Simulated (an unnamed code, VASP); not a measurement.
**FeBiS3 in two plane-wave programs**

Aim: how closely do two programs agree when they are given the same cell, functional and k mesh? The two relaxations start from unlike cells of this crystal (the structure described is the unnamed code's start), so only their ends are compared.

Program: the unnamed code. Level of theory: plane waves, with VASP 6.6.1 beside it; LDA. Results are calculated unless marked as measured.

The structure was built from a prototype and need not be the compound's stable phase.

**1. The starting structure**

The structure is trigonal, space group R-3m (No. 166). Conventional cell: a = 6.796 Å, b = 6.796 Å, c = 8.411 Å, α = 90.00°, β = 90.00°, γ = 120.00°. Nearest to Bi lie 12 S at 3.40 to 3.42 Å. Nearest to Fe lie 6 S at 2.41 Å. Nearest to S lie 2 Fe at 2.41 Å. As first built, before any earlier steps moved the atoms or strained the cell (in the runner's words): all O replaced by S in the R-3m structure of FeBiO3. Farther neighbours and most contacts between anions are not listed.

**2. The unnamed code: relaxation of cell and atoms, LDA**

The unnamed code runs on its default PAW (the set named soft_2) files.

The relaxed volume is the usual yardstick between codes: in a stiff, nearly cubic crystal its relative difference is about their pressure difference at one cell divided by the bulk modulus.

File input.yaml:

```yaml
crystal:
  lattice:
    - [3.3981671697, 1.9619327302, 2.8036987]
    - [-3.3981671697, 1.9619327302, 2.8036987]
    - [0.0, -3.9238654604, 2.8036987]
  atoms:
    - { symbol: Bi, position: [0.0, 0.0, 0.0] }
    - { symbol: Fe, position: [0.5, 0.5, 0.5], spin: 3.0 }
    - { symbol: S, position: [0.5, 0.5, 0.0] }
    - { symbol: S, position: [0.5, 0.0, 0.5] }
    - { symbol: S, position: [0.0, 0.5, 0.5] }
magnetization:
  spin_polarized: true
kpoints:
  mp_grid: { grid: [5, 5, 5] }
scf:
  occupations: { method: fermi_dirac, width: 0.05 }
hamiltonian:
  xc: lda
output:
  forces: true
  stress: true
relax:
  f_tol: 0.02
  max_steps: 50
  cell: {}
```

The run is started by

```
> dft run input.yaml --threads 1 --pin off --max-ram 4096MiB --backend cpu --events-out ev --progress --plain --runs-dir out
```

Numbers of over 12 decimals in the logs are rounded to 6 here.

Log:

```text
Engine: dft, aarch64-unknown-linux-gnu
Pseudopotentials: kind: paw
Pseudopotential: Bi, paw, valence charge 15, recommended cutoff 420 eV (normal), Bi.paw
Pseudopotential: Fe, paw, valence charge 16, recommended cutoff 420 eV (normal), Fe.paw
Pseudopotential: S, paw, valence charge 6, recommended cutoff 420 eV (normal), S.paw
Functional definition: SPW92
  exchange = slater_x
  correlation = pw_c
Crystal: 5 atoms, lattice volume = 112.153 Å³
Basis set: ecut = 420 eV, 2157 PW (Γ)
Bands: 32, of which v1, the nominal top of the filled ones, is band 25 counted from 1 (24 counted from 0)
Symmetry: 12 space group operations
Space group: R-3m (ITA 166), of the structure as read, at distance tolerance 4.8e-5 Å
Magnetic group: BNS 166.97 (UNI 1327), of the structure as read, at distance tolerance 4.8e-5 Å
k-points: 19 of 125
Non-local potential: Bi, projectors of the file, l = 0: 2, l = 1: 2, l = 2: 2, l = 3: 2
Non-local potential: Fe, projectors of the file, l = 0: 3, l = 1: 2, l = 2: 3, l = 3: 1
Non-local potential: S, projectors of the file, l = 0: 2, l = 1: 2, l = 2: 2
PAW form: soft (Blöchl's): semilocal exchange-correlation on the pseudo side does not see the compensation charge
PAW frozen core: Bi, regenerated for the run's functional, and the local potential with it (the file was generated under x = pbe(κ = 0.804, μ = 0.219515), c = pbe(β = 0.066725))
PAW frozen core: Fe, regenerated for the run's functional, and the local potential with it (the file was generated under x = pbe(κ = 0.804, μ = 0.219515), c = pbe(β = 0.066725))
PAW frozen core: S, regenerated for the run's functional, and the local potential with it (the file was generated under x = pbe(κ = 0.804, μ = 0.219515), c = pbe(β = 0.066725))
PAW one-centre angular grid: Bi, 590 points (default); XC on 64 Gauss nodes
PAW one-centre angular grid: Fe, 590 points (default); XC on 64 Gauss nodes
PAW one-centre angular grid: S, 110 points (default); XC on 64 Gauss nodes
Initial density: superposition of atomic densities (chi_scale 0.1, normalization cell, long waves kept (reshape's long-wave potential 0.02 eV rms))
Starting moments: Σ|m| = 3 μB on 1 of 5 sites
Initial wavefunctions: pseudopotential atomic-orbital guess
Functional: x = slater, c = lda
SCF iter   1: F=—  HF=-19115.253980 eV  |F-HF|=—  |Δ(HF+E_count)|=         —  Δρ=3.72e-2 (↑3.72e-2 ↓2.16e-2)  dr2=1.12e1  dr2_m=1.86e-1  M=3.673 μB ∫|m|=3.673 μB  β_m=0.30  ethr=3.10e-3  ⟨swp⟩=6.9  Hψ=5225  notcnv=0  defer=5
Mixer restart at iter 1: flushing history
preconditioner: auto → Kerker (q_TF=auto, 2.377 Å⁻¹)  [metal: Δε(μ)=0.001 eV  Ē_g=11.514 eV  σ=0.050 eV  W_gap=0.01  n_scr=26 (ndim 8)  ℏωp=22.5 eV  f_vac=0.000  D(μ)=8.67/eV (n_scr^D=92)]
spin=Collinear: Kerker preconditioning applied to the charge; magnetization (m = ρ↑ − ρ↓) channel mixes plain (no charge-response kernel on spin).
SCF iter   2: F=—  HF=-19114.713112 eV  |F-HF|=—  |Δ(HF+E_count)|=   5.41e-1  Δρ=2.21e-2 (↑2.21e-2 ↓1.78e-2)  dr2=6.64e0  dr2_m=6.25e-2  M=3.695 μB ∫|m|=3.695 μB  β_m=0.58  ethr=3.10e-3  ⟨swp⟩=3.0  Hψ=2206  notcnv=0  defer=48
SCF iter   3: F=—  HF=-19113.515592 eV  |F-HF|=—  |Δ(HF+E_count)|=    1.20e0  Δρ=2.05e-2 (↑1.24e-2 ↓2.05e-2)  dr2=1.91e0  dr2_m=2.35e-2  M=3.719 μB ∫|m|=3.722 μB  β_m=0.52  ethr=3.10e-3  ⟨swp⟩=3.2  Hψ=2385  notcnv=0  defer=43
SCF iter   4: F=—  HF=-19113.268757 eV  |F-HF|=—  |Δ(HF+E_count)|=   2.47e-1  Δρ=1.05e-2 (↑1.05e-2 ↓7.67e-3)  dr2=2.65e-1  dr2_m=1.58e-2  M=3.723 μB ∫|m|=3.795 μB  β_m=0.74  ethr=3.10e-3  ⟨swp⟩=2.9  Hψ=1938  notcnv=0  defer=26
SCF iter   5: F=—  HF=-19113.288469 eV  |F-HF|=—  |Δ(HF+E_count)|=         —  Δρ=3.50e-3 (↑3.24e-3 ↓3.50e-3)  dr2=1.96e-1  dr2_m=1.44e-3  M=3.730 μB ∫|m|=3.791 μB  β_m=0.74  ethr=5.41e-4  ⟨swp⟩=3.3  Hψ=2504  notcnv=0  defer=23
Mixer restart at iter 5: flushing history
SCF iter   6: F=—  HF=-19113.268702 eV  |F-HF|=—  |Δ(HF+E_count)|=   1.98e-2  Δρ=4.94e-3 (↑1.52e-3 ↓4.94e-3)  dr2=4.78e-2  dr2_m=5.88e-3  M=3.746 μB ∫|m|=3.830 μB  β_m=0.71  ethr=4.00e-4  ⟨swp⟩=2.4  Hψ=1448  notcnv=0  defer=23
SCF iter   7: F=—  HF=-19113.276335 eV  |F-HF|=—  |Δ(HF+E_count)|=   7.63e-3  Δρ=4.19e-3 (↑4.19e-3 ↓9.20e-4)  dr2=1.93e-2  dr2_m=3.81e-3  M=3.789 μB ∫|m|=3.891 μB  β_m=0.74  ethr=9.75e-5  ⟨swp⟩=2.1  Hψ=2395  notcnv=0  defer=23
SCF iter   8: F=—  HF=-19113.271935 eV  |F-HF|=—  |Δ(HF+E_count)|=   4.40e-3  Δρ=2.81e-3 (↑4.84e-4 ↓2.81e-3)  dr2=1.47e-2  dr2_m=1.55e-3  M=3.810 μB ∫|m|=3.927 μB  β_m=0.81  ethr=3.94e-5  ⟨swp⟩=2.0  Hψ=2586  notcnv=0  defer=23
[...]
basis re-selected at this cell: Δ(F+E_penalty+E_count) = +3.360e-3 eV, ΔP = -0.008 GPa vs the last step (what re-selecting the basis moved, of the pressure what is left beyond the Pulay correction that the steps carried, after the strain that the cell walked since its last selection, with what the two solves' SCF thresholds leave and, on support functions, any second-order correction that the steps lacked; it is no measure of the basis error at this ecutwfc). The dense FFT grid was sized anew with the basis: this SCF ran on 30×30×30 points, the steps before it on 36×36×36, so part of this shift can come from that change (see relax.cell in the input reference). [rest of the remark cut]
Crystal: 5 atoms, lattice volume = 87.282 Å³
[...]
preconditioner: auto → Kerker (q_TF=auto, 2.207 Å⁻¹)  [metal: Δε(μ)=0.015 eV  Ē_g=13.002 eV  σ=0.050 eV  W_gap=0.07  n_scr=18 (ndim 8)  ℏωp=25.4 eV  f_vac=0.000  D(μ)=4.95/eV (n_scr^D=56)]
spin=Collinear: Kerker preconditioning applied to the charge; magnetization (m = ρ↑ − ρ↓) channel mixes plain (no charge-response kernel on spin).
[...]
SCF iter   8: F=—  HF=-19114.686179 eV  |F-HF|=—  |Δ(HF+E_count)|=   2.26e-9  Δρ=3.80e-7 (↑7.50e-8 ↓3.80e-7)  dr2=1.52e-10  dr2_m=2.67e-11  M=2.228 μB ∫|m|=2.412 μB  β_m=0.96  ethr=3.95e-12  ⟨swp⟩=2.0  Hψ=2175  notcnv=0
SCF iter   9: F=-19114.686179 eV  HF=-19114.686179 eV  |F-HF|=4.00e-11  |Δ(HF+E_count)|=  2.98e-10  Δρ=1.56e-7 (↑3.54e-8 ↓1.56e-7)  dr2=4.04e-11  dr2_m=4.80e-12  M=2.228 μB ∫|m|=2.412 μB  ethr=1.00e-12  ⟨swp⟩=2.0  Hψ=3414  notcnv=0
SCF 6 converged in 9 iterations: F = -19114.686179 eV  dr2 = 4.04e-11
relax step   6: F+E_penalty+E_count = -19114.68617943 eV  Δ(F+E_penalty+E_count) = -1.715e-5 eV  max|allowed force component| = 8.297e-28 eV/Å  Δτ_max = 0.0000 Å  P = -0.003 GPa  Ω = 87.282 Å³  energy of the carried Pulay correction = +9.426e-6 eV  (9 SCF iters, dr2 threshold 7.20e-9 eV, accepted)
iter 1 solved again at ethr=1.16e-7 eV; its pass at ethr=3.10e-3 eV (dr2=5.70e-5 eV) is discarded
SCF iter   1: F=—  HF=-19114.686178 eV  |F-HF|=—  |Δ(HF+E_count)|=         —  Δρ=9.51e-7 (↑6.65e-7 ↓9.51e-7)  dr2=1.76e-9  dr2_m=2.88e-11  M=2.228 μB ∫|m|=2.412 μB  β_m=0.65  ethr=1.16e-7  ⟨swp⟩=3.4  Hψ=8553  notcnv=0
eigensolver tolerance schedule: the retry pair's looser diagonalisation over-reported the residual by 32438.27 of it (diagonalisation noise at an unbounded share of the residual, at the tolerance the schedule requests for it); recorded, not acted on — ethr = c·dr2/N_el stays at c = 1.0e-1
spin=Collinear: Kerker preconditioning applied to the charge; magnetization (m = ρ↑ − ρ↓) channel mixes plain (no charge-response kernel on spin).
SCF iter   2: F=—  HF=-19114.686171 eV  |F-HF|=—  |Δ(HF+E_count)|=   7.07e-6  Δρ=5.61e-7 (↑5.61e-7 ↓3.11e-7)  dr2=2.99e-10  dr2_m=2.34e-11  M=2.228 μB ∫|m|=2.412 μB  β_m=0.42  ethr=3.58e-12  ⟨swp⟩=4.0  Hψ=3734  notcnv=0
SCF iter   3: F=—  HF=-19114.686171 eV  |F-HF|=—  |Δ(HF+E_count)|=  7.28e-12  Δρ=1.81e-7 (↑1.76e-7 ↓1.81e-7)  dr2=3.31e-11  dr2_m=2.41e-12  M=2.228 μB ∫|m|=2.412 μB  β_m=0.53  ethr=1.00e-12  ⟨swp⟩=2.0  Hψ=2128  notcnv=0
SCF iter   4: F=—  HF=-19114.686171 eV  |F-HF|=—  |Δ(HF+E_count)|=  7.28e-11  Δρ=1.11e-7 (↑5.89e-8 ↓1.11e-7)  dr2=2.23e-11  dr2_m=1.98e-12  M=2.228 μB ∫|m|=2.412 μB  β_m=0.56  ethr=1.00e-12  ⟨swp⟩=1.0  Hψ=1216  notcnv=0
SCF iter   5: F=—  HF=-19114.686171 eV  |F-HF|=—  |Δ(HF+E_count)|=  3.64e-11  Δρ=1.20e-7 (↑4.51e-8 ↓1.20e-7)  dr2=2.55e-11  dr2_m=3.18e-12  M=2.228 μB ∫|m|=2.412 μB  β_m=0.78  ethr=1.00e-12  ⟨swp⟩=1.0  Hψ=1216  notcnv=0
SCF iter   6: F=—  HF=-19114.686171 eV  |F-HF|=—  |Δ(HF+E_count)|=  8.00e-11  Δρ=8.18e-8 (↑7.72e-8 ↓8.18e-8)  dr2=1.29e-11  dr2_m=2.44e-12  M=2.228 μB ∫|m|=2.412 μB  β_m=0.89  ethr=1.00e-12  ⟨swp⟩=1.9  Hψ=1440  notcnv=0
SCF iter   7: F=-19114.686171 eV  HF=-19114.686171 eV  |F-HF|=7.28e-12  |Δ(HF+E_count)|=  7.28e-12  Δρ=8.50e-8 (↑2.69e-8 ↓8.50e-8)  dr2=1.51e-11  dr2_m=8.50e-13  M=2.228 μB ∫|m|=2.412 μB  ethr=1.00e-12  ⟨swp⟩=2.5  Hψ=3253  notcnv=0
SCF 7 converged in 7 iterations: F = -19114.686171 eV  dr2 = 1.51e-11
relax step   7: F+E_penalty+E_count = -19114.68617109 eV  Δ(F+E_penalty+E_count) = +8.345e-6 eV  max|allowed force component| = 8.338e-28 eV/Å  Δτ_max = 0.0000 Å  P = -0.003 GPa  Ω = 87.282 Å³  stress off target by 8.07e-3 GPa  SCF on the basis re-selected at this cell (its energy is not comparable with the rows above)  (7 SCF iters)
basis re-selected at this cell: Δ(F+E_penalty+E_count) = +8.345e-6 eV, ΔP = -0.000 GPa vs the last step (what re-selecting the basis moved, of the pressure what is left beyond the Pulay correction that the steps carried, after the strain that the cell walked since its last selection, with what the two solves' SCF thresholds leave and, on support functions, any second-order correction that the steps lacked; it is no m [...]
SCF converged after 7 iterations
Magnetization: 2.2276 μB (25.6138 up, 23.3862 down)
Absolute magnetization: 2.4124 μB (∫|ρ↑−ρ↓|, with the PAW one-centre terms)
Spin contamination: 0.1035 ħ² per cell (⟨S²⟩ above its minimum at these occupations)
Per-site moments (μB) at R_I (Å): [(-0.048830, 1.293601), (1.595505, 0.914892), (0.129661, 0.914892), (0.129661, 0.914892), (0.129661, 0.914892)]
Free energy (F): -19114.686171 eV
Harris-Foulkes:  -19114.686171 eV  (|F-HF|=7.28e-12)
Internal energy: -19114.644732 eV  (E = F + TS)
E sigma→0 (E₀):  -19114.665452 eV
Entropy (-TS):   -0.041439 eV (-8.288 meV/atom)
Fermi energy:    11.280914 eV
--- Per-component energies (eV) ---
  E_band       = -339.676551
  E_kinetic    = 981.345158
  E_local      = -4785.927468  (includes V_loc(G=0)·N_el)
  E_nonlocal   = 877.266950
  E_hartree    = 1877.271580
  E_xc         = -559.167773
  E_vxc        = -562.943307  (∫ρ·V_xc dr)
  E_paw        = -13364.550777  (= ΣΔE_a)
  E_vpaw       = -603.961592  (= ΣTr[D̂ρ^β])
  E_aug_tail   = 0.000291  (compensation charges beyond the density's cutoff)
  E_ewald      = -4141.738936
  E_core_change = 0.856243  (= ΣΔE_core)
  E_smearing   = -0.041439  (= −TS)
  E_closure    = 0.000000  (closes the sum)
  Σ components = -19114.686171   (vs F -19114.686171, Δ=0.00e0)
--- Forces (eV/Å), atoms counted from 1 ---
  atom   1  Bi    -0.00000000     0.00000000    -0.00000000
  atom   2  Fe     0.00000000     0.00000000     0.00000000
  atom   3  S      0.00000000     0.00000000     0.00000000
  atom   4  S     -0.00000000     0.00000000     0.00000000
  atom   5  S      0.00000000    -0.00000000    -0.00000000
  max |Σ_I F_I| component: 1.03e-27 eV/Å
--- Stress (GPa, compression-positive) ---
       -0.008068       0.000000      -0.000000
        0.000000      -0.008068      -0.000000
        0.000000      -0.000000       0.008042
  P = ⅓ Tr σ = -0.0027 GPa (-0.027 kbar)
--- Relaxed structure (5 steps of the walk, 5 accepted, 2 SCFs on fresh bases) ---
  F+E_penalty+E_count = -19114.68617109 eV   max|allowed force component| = 8.338e-28 eV/Å   (the final SCF, on the basis selected at the relaxed cell)
  cell:  # Å, volume = 87.2824 Å³
    - [3.137219, 1.811274, 2.560039]
    - [-3.137219, 1.811274, 2.560039]
    - [0, -3.622548, 2.560039]
  atoms:
    - { symbol: Bi, position: [0, 0, 0] }
    - { symbol: Fe, position: [0.500000, 0.500000, 0.500000] }
    - { symbol: S, position: [0.5, 0.5, 0.0] }
    - { symbol: S, position: [0.5, 0.0, 0.5] }
    - { symbol: S, position: [0.0, 0.5, 0.5] }
```

It took 52 s on 1 thread of Arm Neoverse V2, shared host; peak memory 0.45 GiB.

Reading the cycles: dr2 is the Hartree energy of the density residual (eV), the measure of convergence; HF is the Harris–Foulkes estimate of the energy, which meets the free energy F at convergence.

(Part 1 of 2 ends here.)

[Lines on the potential files, build, host, timing and source positions are cut from VASP's logs without a mark.]

[Logs are printed without paths, hosts, clocks, repeated set-up lines and the standing remarks that a program may print on its own settings, such as how far it seeks lower states.]

[Hosts, paths, dates, database ids (printed as entryN), source tags and the programs' standing remarks are cut or masked in the printed files.]

[VASP runs that did not converge can be left out without a line of their own.]
